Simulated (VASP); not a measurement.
# Si27BC28 (a cell with a defect) in VASP: settings compared, part 2 of 2

VASP 6.6.1. Earlier steps stand in the parts before.

## (3) Single point, HSE06

POSCAR

```
Si27BC28                                
1.0
    1.5465940000      8.0363460000      0.0000000000
   -7.7329770000     -2.6787820000      0.0000000000
    0.0000000000      0.0000000000     10.1265810000
  B               Si              C             
     1    27    28
Direct
     0.3335532804190400    0.6667457652823676    0.9381220252168745
     0.1913128839436662    0.2431225042166701    0.9383236076093218
     0.6147783216327101    0.5249437476879206    0.9382932295875792
     0.0522335801215476    0.8090343223774573    0.9383443343334336
     0.4753226857205150    0.0897585015272641    0.9382432668287127
     0.9105591988786017    0.3855654775004084    0.9383069147747739
     0.7571863418469191    0.9481671419138991    0.9383540425538591
     0.5234075170617117    0.9041182608697347    0.4377248866665509
     0.3807221693120486    0.4765461800662817    0.4377488108470928
     0.8077850968652028    0.7617295337908491    0.4375397662320617
     0.2382121471537635    0.0460700438913034    0.4375122938121427
     0.6666287898409254    0.3332857309492137    0.4375792078845865
     0.0958840154603215    0.6192587379192384    0.4376847044259863
     0.9539454209095504    0.1921164029978305    0.4374957029095845
     0.2865682368940554    0.8537206875589992    0.6919273429928166
     0.1462156098455112    0.4327789533806756    0.6918412081672403
     0.5671827045189709    0.7133830375306718    0.6919785201744241
     0.9999418126982245    0.9999214736706373    0.6884881408134903
     0.4283721032561025    0.2852184049755128    0.6884482167960220
     0.8568354561023357    0.5715725029483103    0.6884788664694922
     0.7146885115729600    0.1430253130424902    0.6884536001158219
     0.2867036663571872    0.8547630845729501    0.1830309842093668
     0.1455048035593592    0.4318613757891916    0.1829832663670750
     0.5683344449668776    0.7135543989809036    0.1830720393369319
     0.0001342786007752    0.0000328320966862    0.1868690180683514
     0.4280799660648060    0.2849722186251056    0.1872581877254156
     0.8571241661854951    0.5721212892962627    0.1872458812298742
     0.7152290277603803    0.1430904217822238    0.1872568321897521
     0.3332829214438118    0.6665920107412242    0.7619893968777933
     0.1905057910317696    0.2379610890686467    0.7498127759006473
     0.6186147831014642    0.5233227143014526    0.7498210125612907
     0.0474587394299043    0.8094218059552032    0.7498154707259649
     0.4765912183675398    0.0951873233230729    0.7497606960343371
     0.9047772182056406    0.3813181048808987    0.7498041929103865
     0.7619900073549981    0.9524798915107530    0.7498618967500924
     0.5241129093084136    0.9048469084283163    0.2496737289460812
     0.3809364405402672    0.4760758711208771    0.2496393291539279
     0.8075319669925601    0.7618600759873020    0.2487039363911060
     0.2382941240959125    0.0456350330104924    0.2486855624812465
     0.6668066120149029    0.3333742579167207    0.2496766068774506
     0.0953903632005875    0.6192355420692489    0.2496302634786940
     0.9545684188898995    0.1925890884337216    0.2486576510944279
     0.2860044375715257    0.8562129528400829    0.5021305562014198
     0.1437564215414171    0.4297429492505322    0.5020705796914454
     0.5701936477683808    0.7139615008666418    0.5021640686983621
     0.9999245896568777    0.9999275123127680    0.5000208525409382
     0.4282615997868229    0.2852725634554511    0.5002344165137675
     0.8570089947884492    0.5717191451348317    0.5002090909236924
     0.7147088856370061    0.1429235373828139    0.5002109208415387
     0.2895923155581844    0.8448634148224823    0.9958587811688455
     0.1554702206844163    0.4446415982370946    0.9958728807318810
     0.5557069529016622    0.7107984606958025    0.9958630094557638
     0.0002458547680125    0.0000837822235481    0.9997616662822651
     0.4277408090219390    0.2828700511117744    0.0002142121767070
     0.8555125799365300    0.5726284500310808    0.0001695882681992
     0.7174418088515293    0.1448300496461132    0.0001827079830383
```

INCAR.step1

```
SYSTEM = Si27BC28
ALGO = Normal
EDIFF = 1E-5
ENCUT = 400
GGA = PE
ICORELEVEL = 1
ISIF = 2
ISMEAR = 0
LASPH = .True.
LCHARG = .False.
LREAL = Auto
LWAVE = .True.
NELECT = 224.0
NELM = 80
PREC = Normal
SIGMA = 0.01
```

INCAR.step2

```
SYSTEM = Si27BC28
ALGO = Normal
EDIFF = 1E-6
ENCUT = 400
GGA = PE
HFSCREEN = 0.2
ICORELEVEL = 1
ISIF = 2
ISMEAR = 0
ISTART = 1
LASPH = .True.
LCHARG = .False.
LHFCALC = .True.
LREAL = Auto
LWAVE = .False.
NELECT = 224.0
NELM = 80
PREC = Normal
PRECFOCK = Fast
SIGMA = 0.01
```

KPOINTS

```
k-points
0
Gamma
  1 1 1
  0 0 0
```

Potentials or basis: VASP PAW PBE potentials, release 64 (B, Si, C).

Run with:

```console
$ cat potpaw_PBE.64/B/POTCAR potpaw_PBE.64/Si/POTCAR potpaw_PBE.64/C/POTCAR > POTCAR
$ cp INCAR.step1 INCAR
$ mpirun -np 8 vasp_gam > vasp.out
$ cp INCAR.step2 INCAR
$ mpirun -np 8 vasp_gam > vasp.out
```

It took 85 s on 8 MPI ranks of AMD EPYC 7R43 (Zen 3), shared host; peak memory 0.34 GiB.

The run converged. Its results:

```yaml
Free_energy: -482.5012 eV
Largest_force: 0.205 eV/Å
Band_gap_on_the_k_mesh: 4.44 eV, direct
```

Forces on the atoms (eV/Å):
```
B    0.003 -0.003 -0.048
Si   0.001 -0.018  0.045
Si  -0.001 -0.012  0.039
Si  -0.006 -0.005  0.042
Si   0.004  0.009  0.042
Si  -0.005 -0.003  0.028
Si   0.015  0.005  0.044
Si  -0.003  0.014  0.067
Si   0.007 -0.001  0.056
Si  -0.006  0.012  0.072
Si   0.005 -0.012  0.077
Si  -0.003  0.010  0.071
Si  -0.012 -0.012  0.067
Si   0.011  0.002  0.073
Si  -0.013 -0.007 -0.077
Si   0.020 -0.011 -0.065
Si   0.004  0.015 -0.079
Si  -0.005  0.006 -0.081
Si   0.019 -0.009 -0.083
Si  -0.012 -0.004 -0.091
Si  -0.014  0.029 -0.086
Si   0.033  0.009 -0.079
Si  -0.029  0.016 -0.071
Si  -0.005 -0.037 -0.091
Si   0.002  0.000 -0.114
Si   0.013 -0.001 -0.109
Si  -0.007 -0.007 -0.109
Si  -0.002  0.012 -0.111
C   -0.006  0.009 -0.102
C    0.006  0.018 -0.018
C    0.003  0.003 -0.015
C    0.006 -0.009 -0.010
C   -0.008  0.008 -0.008
C   -0.004 -0.011 -0.016
C   -0.016  0.001 -0.018
C    0.007 -0.002  0.004
C   -0.004  0.003  0.013
C   -0.009  0.018  0.005
C   -0.010 -0.015  0.005
C   -0.001 -0.004  0.009
C    0.001  0.001  0.004
C    0.012 -0.006  0.007
C   -0.006  0.000  0.018
C    0.003 -0.003  0.026
C    0.004  0.006  0.018
C   -0.005  0.008  0.028
C    0.012  0.004  0.017
C    0.004 -0.009  0.023
C   -0.015  0.005  0.021
C   -0.125 -0.118  0.112
C    0.161 -0.052  0.106
C   -0.032  0.158  0.114
C   -0.002 -0.005  0.070
C    0.010  0.022  0.046
C    0.023 -0.020  0.059
C   -0.028 -0.010  0.054
```

Levels at points of the mesh, in eV from the valence-band top:
| k point | band 108 | band 109 | band 110 | band 111 | band 112 | band 113 | band 114 | band 115 | band 116 | band 117 |
| --- | --- | --- | --- | --- | --- | --- | --- | --- | --- | --- |
| (0.00, 0.00, 0.00) | -0.69 | -0.69 | -0.05 | 0.00 | 0.00 | 4.44 | 4.50 | 4.50 | 4.56 | 4.58 |

Core levels (eV, on the scale of the bands):
| atom | levels |
| --- | --- |
| 1 B | 1s -165.2 |
| 2 Si | 1s -1771.9, 2s -125.7, 2p -81.7 |
| 3 Si | 1s -1771.9, 2s -125.7, 2p -81.7 |
| 4 Si | 1s -1771.9, 2s -125.7, 2p -81.7 |
| 5 Si | 1s -1771.9, 2s -125.7, 2p -81.7 |
| 6 Si | 1s -1771.9, 2s -125.7, 2p -81.7 |

Caveat: the cell is charged against a uniform background, so pressure and absolute levels hang on convention; the PAW data sets were made with another functional, which shifts forces and pressure a little.
